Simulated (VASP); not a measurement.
# BiAu2 (Fd-3m) in VASP: further runs, part 2 of 2

VASP 6.6.1. The steps go on from the part before.

## 4. Single point, r2SCAN

This run uses another cell than the first one, of 21.11 Å³/atom.

Contents of POSCAR:

```
BiAu2
1.0
    0.0000000000      3.9862892300      3.9862892300
    3.9862892300      0.0000000000      3.9862892300
    3.9862892300      3.9862892300      0.0000000000
Bi Au
2 4
Direct
    0.0000000000      0.0000000000      0.0000000000
    0.2500000000      0.2500000000      0.2500000000
    0.6250000000      0.6250000000      0.6250000000
    0.1250000000      0.6250000000      0.6250000000
    0.6250000000      0.6250000000      0.1250000000
    0.6250000000      0.1250000000      0.6250000000
```

Contents of INCAR.step1:

```
PREC = Accurate ; ENCUT = 520
ISMEAR = -1 ; SIGMA = 0.1
LREAL = F ; LASPH = T
NELM = 100 ; NBANDS = 46
GGA = PE ; ALGO = Normal
EDIFF = 1E-4 ; LWAVE = T
LCHARG = F
```

Contents of INCAR.step2:

```
PREC = Accurate ; ENCUT = 520
EDIFF = 1E-6 ; ISMEAR = -1
SIGMA = 0.1 ; LREAL = F
LASPH = T ; NELM = 100
ALGO = Normal ; ISIF = 2
LWAVE = F ; LCHARG = T
METAGGA = R2SCAN ; LMIXTAU = T
LELF = T ; LVHAR = T
NBANDS = 46 ; ISTART = 1
```

Contents of KPOINTS:

```
regular mesh
0
Gamma
  7 7 7
```

Potentials or basis: VASP PAW PBE potentials, release 64 (Bi_d, Au).

Command:

```console
cat potpaw_PBE.64/Bi_d/POTCAR potpaw_PBE.64/Au/POTCAR > POTCAR
cp INCAR.step1 INCAR
mpirun -np 1 vasp_std > vasp.out
cp INCAR.step2 INCAR
mpirun -np 1 vasp_std > vasp.out
```

OUTCAR:

```text
PREC = Accurate
   ENCUT = 520
   EDIFF = 1E-6
   ISMEAR = -1
   LREAL = F
   LASPH = T
   NELM = 100
   ISIF = 2
   METAGGA = R2SCAN
   ISTART = 1

 ion  position               nearest neighbor table
   1  0.000  0.000  0.000-   3 3.31   5 3.31   6 3.31   3 3.31   4 3.31   5 3.31   3 3.31   4 3.31
                             6 3.31   4 3.31   5 3.31   6 3.31   2 3.45   2 3.45   2 3.45   2 3.45
   2  0.250  0.250  0.250-   4 3.31   5 3.31   6 3.31   3 3.31   4 3.31   6 3.31   3 3.31   4 3.31
                             5 3.31   3 3.31   5 3.31   6 3.31   1 3.45   1 3.45   1 3.45   1 3.45
[... 1190 lines left out ...]
  Total        1.9581525      1.9581525      1.9581525      0.0000000      0.0000000     -0.0000000
  in kB       24.7639932     24.7639932     24.7639932      0.0000000      0.0000000     -0.0000000
  external PRESSURE =      24.7639932 kB  Pullay stress =       0.0000000 kB

 VOLUME and BASIS-vectors are now :
 -----------------------------------------------------------------------------
  energy-cutoff  :      520.00
  volume of cell :      126.69
      direct lattice vectors                 reciprocal lattice vectors
     0.000000000  3.986289230  3.986289230    -0.125429935  0.125429935  0.125429935
     3.986289230  0.000000000  3.986289230     0.125429935 -0.125429935  0.125429935
     3.986289230  3.986289230  0.000000000     0.125429935  0.125429935 -0.125429935

 POSITION                                       TOTAL-FORCE (eV/Angst)
 -----------------------------------------------------------------------------------
      0.00000      0.00000      0.00000         0.000000      0.000000      0.000000
      1.99314      1.99314      1.99314        -0.000000     -0.000000     -0.000000
      4.98286      4.98286      4.98286        -0.000000     -0.000000     -0.000000
      4.98286      2.98972      2.98972        -0.000000      0.000000     -0.000000
      2.98972      2.98972      4.98286        -0.000000      0.000000      0.000000
      2.98972      4.98286      2.98972        -0.000000     -0.000000      0.000000
 -----------------------------------------------------------------------------------
    total drift:                                0.000000      0.000000      0.000000

  FREE ENERGIE OF THE ION-ELECTRON SYSTEM (eV)
  ---------------------------------------------------
  free  energy   TOTEN  =      -319.3022764083 eV

  energy  without entropy=     -319.2582578928  energy(sigma->0) =     -319.28026715
```

OSZICAR.step1:

```text
N       E                     dE             d eps       ncg     rms          rms(c)
DAV:   1     0.803609558276E+03    0.80361E+03   -0.36165E+04  1846   0.186E+03
DAV:   2     0.682055357173E+02   -0.73540E+03   -0.71026E+03  1868   0.520E+02
DAV:   3    -0.180970018808E+02   -0.86303E+02   -0.82554E+02  2040   0.168E+02
DAV:   4    -0.219913667910E+02   -0.38944E+01   -0.38159E+01  2102   0.360E+01
DAV:   5    -0.221453654915E+02   -0.15400E+00   -0.15394E+00  2520   0.765E+00    0.146E+01
DAV:   6    -0.210446747057E+02    0.11007E+01   -0.37631E+00  2006   0.108E+01    0.103E+01
DAV:   7    -0.209693877393E+02    0.75287E-01   -0.18758E-01  2000   0.241E+00    0.533E+00
DAV:   8    -0.209533789627E+02    0.16009E-01   -0.61038E-02  2186   0.131E+00    0.420E-01
DAV:   9    -0.209517355928E+02    0.16434E-02   -0.99536E-03  2236   0.730E-01    0.785E-02
DAV:  10    -0.209516934071E+02    0.42186E-04   -0.80274E-04  1848   0.170E-01
   1 F= -.20951693E+02 E0= -.20928011E+02  d E =-.473655E-01
```

Run time: 3.7 min. Hardware: 1 thread of Intel Xeon 6975P-C (Granite Rapids), shared host; peak memory 0.33 GiB.

What came out:

```yaml
Free_energy: -319.3023 eV
Pressure: 2.5 GPa
Band_gap_on_the_k_mesh: zero (bands 37 and 38 overlap by 1.45 eV)
```

Levels at points of the mesh, in eV from the Fermi level:
```
           k point  band 33  band 34  band 35  band 36  band 37  band 38  band 39  band 40  band 41  band 42
(0.00, 0.00, 0.00)    -1.92    -1.77    -1.77    -1.77    -0.02    -0.02    -0.02     0.30     2.47     2.47
```

Caveat: the PAW data sets were made with another functional, which shifts forces and pressure a little; spin-orbit coupling is left out, which moves the levels of the heavy elements.

## 5. Single point, r2SCAN

This run uses another cell than the first one, of 21.55 Å³/atom.

POSCAR: that of step 4 with these lines changed.

```diff
@@ -2,5 +2,5 @@
 1.0
-    0.0000000000      3.9862892300      3.9862892300
-    3.9862892300      0.0000000000      3.9862892300
-    3.9862892300      3.9862892300      0.0000000000
+    0.0000000000      4.0132244323      4.0132244323
+    4.0132244323      0.0000000000      4.0132244323
+    4.0132244323      4.0132244323      0.0000000000
 Bi Au
```

Contents of INCAR.step1:

```
SYSTEM = BiAu2
PREC = Accurate
ENCUT = 520
ISMEAR = -1
SIGMA = 0.1
LREAL = .False.
LASPH = .True.
NELM = 60
NBANDS = 46
GGA = PE
ALGO = Normal
EDIFF = 1E-4
LWAVE = .True.
LCHARG = .False.
```

Contents of INCAR.step2:

```
SYSTEM = BiAu2
PREC = Accurate
ENCUT = 520
EDIFF = 1E-6
ISMEAR = -1
SIGMA = 0.1
LREAL = .False.
LASPH = .True.
NELM = 60
ALGO = Normal
ISIF = 2
LWAVE = .False.
LCHARG = .False.
METAGGA = R2SCAN
LMIXTAU = .True.
NBANDS = 46
ISTART = 1
```

Contents of KPOINTS:

```
Automatic mesh
0
Gamma
  7 7 7
  0 0 0
```

Potentials or basis: VASP PAW PBE potentials, release 64 (Bi_d, Au).

Command:

```console
cat potpaw_PBE.64/Bi_d/POTCAR potpaw_PBE.64/Au/POTCAR > POTCAR
cp INCAR.step1 INCAR
mpirun -np 1 vasp_std > vasp.out
cp INCAR.step2 INCAR
mpirun -np 1 vasp_std > vasp.out
```

OUTCAR:

```text
SYSTEM = BiAu2
   PREC = Accurate
   ENCUT = 520
   EDIFF = 1E-6
   ISMEAR = -1
   LREAL = .False.
   LASPH = .True.
   NELM = 60
   ISIF = 2
   METAGGA = R2SCAN
   ISTART = 1

 ion  position               nearest neighbor table
   1  0.000  0.000  0.000-   3 3.33   5 3.33   6 3.33   3 3.33   4 3.33   5 3.33   3 3.33   4 3.33
                             6 3.33   4 3.33   5 3.33   6 3.33   2 3.48   2 3.48   2 3.48   2 3.48
   2  0.250  0.250  0.250-   3 3.33   4 3.33   6 3.33   3 3.33   4 3.33   5 3.33   3 3.33   5 3.33
                             6 3.33   4 3.33   5 3.33   6 3.33   1 3.48   1 3.48   1 3.48   1 3.48
   3  0.625  0.625  0.625-   4 2.84   5 2.84   6 2.84   5 2.84   6 2.84   4 2.84   1 3.33   2 3.33
                             1 3.33   2 3.33   1 3.33   2 3.33
   4  0.125  0.625  0.625-   3 2.84   5 2.84   6 2.84   3 2.84   5 2.84   6 2.84   2 3.33   1 3.33
                             2 3.33   1 3.33   1 3.33   2 3.33
   5  0.625  0.625  0.125-   3 2.84   3 2.84   4 2.84   6 2.84   6 2.84   4 2.84   1 3.33   2 3.33
                             1 3.33   2 3.33   1 3.33   2 3.33
   6  0.625  0.125  0.625-   3 2.84   5 2.84   3 2.84   4 2.84   5 2.84   4 2.84   1 3.33   2 3.33
                             1 3.33   2 3.33   1 3.33   2 3.33

  LATTYP: Found a face centered cubic cell.
 ALAT       =     8.0264488646

  Lattice vectors:

 A1 = (   0.0000000000,   4.0132244323,   4.0132244323)
 A2 = (   4.0132244323,   0.0000000000,   4.0132244323)
 A3 = (   4.0132244323,   4.0132244323,   0.0000000000)

Analysis of symmetry for initial positions (statically):
=====================================================================
 Subroutine PRICEL returns:
 Original cell was already a primitive cell.

 Routine SETGRP: Setting up the symmetry group for a
 face centered cubic supercell.

 Subroutine GETGRP returns: Found 48 space group operations
 (whereof 24 operations were pure point group operations)
 out of a pool of 48 trial point group operations.

The static configuration has the point symmetry T_d .
 The point group associated with its full space group is O_h .

Analysis of symmetry for dynamics (positions and initial velocities):
=====================================================================
 Subroutine PRICEL returns:
 Original cell was already a primitive cell.

 Routine SETGRP: Setting up the symmetry group for a
 face centered cubic supercell.

 Subroutine GETGRP returns: Found 48 space group operations
 (whereof 24 operations were pure point group operations)
 out of a pool of 48 trial point group operations.

The dynamic configuration has the point symmetry T_d .
 The point group associated with its full space group is O_h .

 Subroutine INISYM returns: Found 48 space group operations
 (whereof 24 operations are pure point group operations),
 and found     1 'primitive' translations

----------------------------------------------------------------------------------------

                                     Primitive cell

  volume of cell :     129.2737

  direct lattice vectors                    reciprocal lattice vectors
     0.000000000  4.013224432  4.013224432    -0.124588098  0.124588098  0.124588098
[... 50 lines left out ...]
            Coordinates               Weight
  0.000000  0.000000  0.000000      1.000000
  0.142857  0.000000  0.000000      8.000000
  0.285714  0.000000  0.000000      8.000000
  0.428571  0.000000  0.000000      8.000000
  0.142857  0.142857  0.000000      6.000000
  0.285714  0.142857  0.000000     24.000000
[... 12 lines left out ...]
 -0.428571  0.428571  0.142857     24.000000
 -0.285714  0.428571  0.142857     24.000000
   k-points           NKPTS =     20   k-points in BZ     NKDIM =     20   number of bands    NBANDS=     46
   number of dos      NEDOS =    301   number of ions     NIONS =      6
   total plane-waves  NPLWV =  74088
   dimension x,y,z NGX =    42 NGY =   42 NGZ =   42
   dimension x,y,z NGXF=    84 NGYF=   84 NGZF=   84
   ions per type =               2   4
   NGX,Y,Z   is equivalent  to a cutoff of  12.30, 12.30, 12.30 a.u.
   NGXF,Y,Z  is equivalent  to a cutoff of  24.60, 24.60, 24.60 a.u.
 SYSTEM =  BiAu2
   PREC   = accura    normal or accurate (medium, high low for compatibility)
   ISTART =      1    job   : 0-new  1-cont  2-samecut
   ICHARG =      0    charge: 1-file 2-atom 10-const
   ISPIN  =      1    spin polarized calculation?
   LNONCOLLINEAR =      F non collinear calculations
   LSORBIT =      F    spin-orbit coupling
   LASPH  =      T    aspherical Exc in radial PAW
   ENCUT  =  520.0 eV  38.22 Ry    6.18 a.u.  10.55 10.55 10.55*2*pi/ulx,y,z
   NELM   =     60;   NELMIN=  2; NELMDL=  0     # of ELM steps
   EDIFF  = 0.1E-05   stopping-criterion for ELM
   LREAL  =      F    real-space projection
   EDIFFG = 0.1E-04   stopping-criterion for IOM
   NSW    =      0    number of steps for IOM
   IBRION =     -1    ionic relax: 0-MD 1-quasi-New 2-CG
   NFREE  =      0    steps in history (QN), initial steepest desc. (CG)
   ISIF   =      2    stress and relaxation
   ISYM   =      2    0-nonsym 1-usesym 2-fastsym
   POTIM  = 0.5000    time-step for ionic-motion
   TEBEG  =    0.0;   TEEND  =   0.0 temperature during run
   PSTRESS=    0.0 pullay stress
   NELECT =      74.0000    total number of electrons
   NUPDOWN=      -1.0000    fix difference up-down
   EMIN   =  10.00;   EMAX   =-10.00  energy-range for DOS
   EFERMI =   0.00;   METHOD = LEGACY
   ISMEAR =    -1;   SIGMA  =   0.10  broadening in eV -4-tet -1-fermi 0-gaus
   EFERMI_NEDOS =   21; number of points for ismear=-14 and -15
   IALGO  =     38    algorithm
   IMIX   =      4    mixing-type and parameters
     AMIX     =   0.40;   BMIX     =  1.00
     AMIX_MAG =   1.60;   BMIX_MAG =  1.00
  volume/ion in A,a.u.               =      21.55       145.40
  Fermi-wavevector in a.u.,A,eV,Ry     =   1.359300  2.568704 25.139434  1.847696
  Thomas-Fermi vector in A             =   2.486060
   LORBIT       =      0    0 simple, 1 ext, 2 COOP (PROOUT), +10 PAW based schemes
   METAGGA = R2SCAN    functional components
   LHFCALC =     F    Hartree Fock is set to
   AEXX    =    0.0000 exact exchange contribution
   IVDW    =     0    specifies the selected vdW correction
   LEPSILON=     F    determine dielectric tensor
   LRPA    =     F    only Hartree local field effects (RPA)
 non-spin polarized calculation
  energy-cutoff  :      520.00
  volume of cell :      129.27
 maximum number of plane-waves:      3495
 NGX is ok and might be reduce to    42
   NGX = 21   NGY = 21   NGZ = 21

 number of electron      73.9999992 magnetization

 Free energy of the ion-electron system (eV)
  ---------------------------------------------------
  ext. energy  EPLUGINS =         0.00000000
  ---------------------------------------------------
  free energy    TOTEN  =      -319.32412025 eV

  energy without entropy =     -319.27922002  energy(sigma->0) =     -319.30167013

 E-fermi :   8.6998     XC(G=0): -12.5002

 val. band max:        8.6620210029   @ k =   0.0000   0.0000   0.0000
 cond. band min:       8.7261289206   @ k =  -0.4286   0.1429   0.0000
 fundamental gap:      0.0641079177
 Fermi energy:         8.6998377024

 k-point     1 :       0.0000    0.0000    0.0000
  band No.  band energies     occupation
      1     -15.1718      2.00000
      2     -15.1718      2.00000
      3     -15.1718      2.00000
      4     -15.1531      2.00000
      5     -15.1531      2.00000
      6     -15.0865      2.00000
[... 969 lines left out ...]
     45      15.0746      0.00000
     46      16.0293      0.00000

------------------------ aborting loop because EDIFF is reached ----------------------------------------

  FORCE on cell =-STRESS in cart. coord.  units (eV):
  Direction    XX          YY          ZZ          XY          YZ          ZX
  --------------------------------------------------------------------------------------
  -------------------------------------------------------------------------------------
  Total        0.0758835      0.0758835      0.0758835     -0.0000000      0.0000000     -0.0000000
  in kB        0.9404756      0.9404756      0.9404756     -0.0000000      0.0000000     -0.0000000
  external PRESSURE =       0.9404756 kB  Pullay stress =       0.0000000 kB

 VOLUME and BASIS-vectors are now :
 -----------------------------------------------------------------------------
  energy-cutoff  :      520.00
  volume of cell :      129.27
      direct lattice vectors                 reciprocal lattice vectors
     0.000000000  4.013224432  4.013224432    -0.124588098  0.124588098  0.124588098
     4.013224432  0.000000000  4.013224432     0.124588098 -0.124588098  0.124588098
     4.013224432  4.013224432  0.000000000     0.124588098  0.124588098 -0.124588098

 POSITION                                       TOTAL-FORCE (eV/Angst)
 -----------------------------------------------------------------------------------
      0.00000      0.00000      0.00000         0.000000      0.000000      0.000000
      2.00661      2.00661      2.00661         0.000000     -0.000000     -0.000000
      5.01653      5.01653      5.01653        -0.000000     -0.000000      0.000000
      5.01653      3.00992      3.00992        -0.000000     -0.000000      0.000000
      3.00992      3.00992      5.01653        -0.000000     -0.000000      0.000000
      3.00992      5.01653      3.00992        -0.000000     -0.000000      0.000000
 -----------------------------------------------------------------------------------
    total drift:                                0.000000      0.000000      0.000000

  FREE ENERGIE OF THE ION-ELECTRON SYSTEM (eV)
  ---------------------------------------------------
  free  energy   TOTEN  =      -319.3241202478 eV

  energy  without entropy=     -319.2792200176  energy(sigma->0) =     -319.30167013
```

It took 3.5 min on 1 thread of Intel Xeon 6975P-C (Granite Rapids), shared host; peak memory 0.34 GiB.

What came out:

```yaml
Free_energy: -319.3241 eV
Pressure: 0.1 GPa
Band_gap_on_the_k_mesh: zero (bands 37 and 38 overlap by 1.40 eV)
```

Caveat: the PAW data sets were made with another functional, which shifts forces and pressure a little; spin-orbit coupling is left out, which moves the levels of the heavy elements.

## 6. Single point, r2SCAN

This run uses another cell than the first one, of 21.55 Å³/atom.

POSCAR: that of step 5 with these lines changed.

```diff
@@ -2,5 +2,5 @@
 1.0
-    0.0000000000      4.0132244323      4.0132244323
-    4.0132244323      0.0000000000      4.0132244323
-    4.0132244323      4.0132244323      0.0000000000
+    0.0000000000      4.0132244300      4.0132244300
+    4.0132244300      0.0000000000      4.0132244300
+    4.0132244300      4.0132244300      0.0000000000
 Bi Au
```

Contents of INCAR.step1:

```
SYSTEM = BiAu2
ALGO = Normal
EDIFF = 1E-4
ENCUT = 520
GGA = PE
ISMEAR = -1
LASPH = .True.
LCHARG = .False.
LREAL = .False.
LWAVE = .True.
NBANDS = 46
NELM = 100
PREC = Accurate
SIGMA = 0.1
```

Contents of INCAR.step2:

```
SYSTEM = BiAu2
ALGO = Normal
EDIFF = 1E-7
ENCUT = 520
ISIF = 2
ISMEAR = -1
ISTART = 1
LASPH = .True.
LCHARG = .False.
LMIXTAU = .True.
LREAL = .False.
LWAVE = .False.
METAGGA = R2SCAN
NBANDS = 46
NELM = 100
PREC = Accurate
SIGMA = 0.1
```

Contents of KPOINTS:

```
k-points
0
Gamma
  7 7 7
  0 0 0
```

Potentials or basis: VASP PAW PBE potentials, release 64 (Bi_d, Au).

Command:

```console
cat potpaw_PBE.64/Bi_d/POTCAR potpaw_PBE.64/Au/POTCAR > POTCAR
cp INCAR.step1 INCAR
mpirun -np 1 vasp_std > vasp.out
cp INCAR.step2 INCAR
mpirun -np 1 vasp_std > vasp.out
```

Run time: 3.7 min. Hardware: 1 thread of Intel Xeon 6975P-C (Granite Rapids), shared host; peak memory 0.34 GiB.

Results (log left out):

```
Free energy            : -319.3241 eV
Pressure               : 0.1 GPa
Band gap on the k mesh : zero (bands 37 and 38 overlap by 1.40 eV)
```

Levels at points of the mesh, in eV from the Fermi level:
| k point | band 34 | band 35 | band 36 | band 37 | band 38 | band 39 | band 40 | band 41 |
| --- | --- | --- | --- | --- | --- | --- | --- | --- |
| (0.00, 0.00, 0.00) | -1.78 | -1.78 | -1.78 | -0.04 | -0.04 | -0.04 | 0.36 | 2.52 |

Caveat: the PAW data sets were made with another functional, which shifts forces and pressure a little; spin-orbit coupling is left out, which moves the levels of the heavy elements.

## 7. The runs side by side

| cell | gap on the mesh (eV) | pressure (GPa) |
| --- | --- | --- |
| a = 5.560 Å, angles 60.0°, 6 atoms | none | 8.3 |
| a = 5.599 Å, angles 60.0°, 6 atoms | none | 5.2 |
| a = 5.637 Å, angles 60.0°, 6 atoms | none | 2.5 |
| a = 5.676 Å, angles 60.0°, 6 atoms | none | 0.1 |

Alike in all rows: task single point; level r2SCAN; potentials or basis VASP PAW PBE potentials, release 64 (Bi_d, Au); no spin polarisation; k mesh 7 × 7 × 7; cutoff (eV) 520; smearing fermi-dirac 0.1 eV.

Caveats: the PAW data sets were made with another functional, which shifts forces and pressure a little; spin-orbit coupling is left out, which moves the levels of the heavy elements; the cell stands under pressure (at least some runs).

Absolute energies hang on the potentials; compare differences alone.

The gap in the log of VASP goes by the Fermi energy; the results here count the filled bands.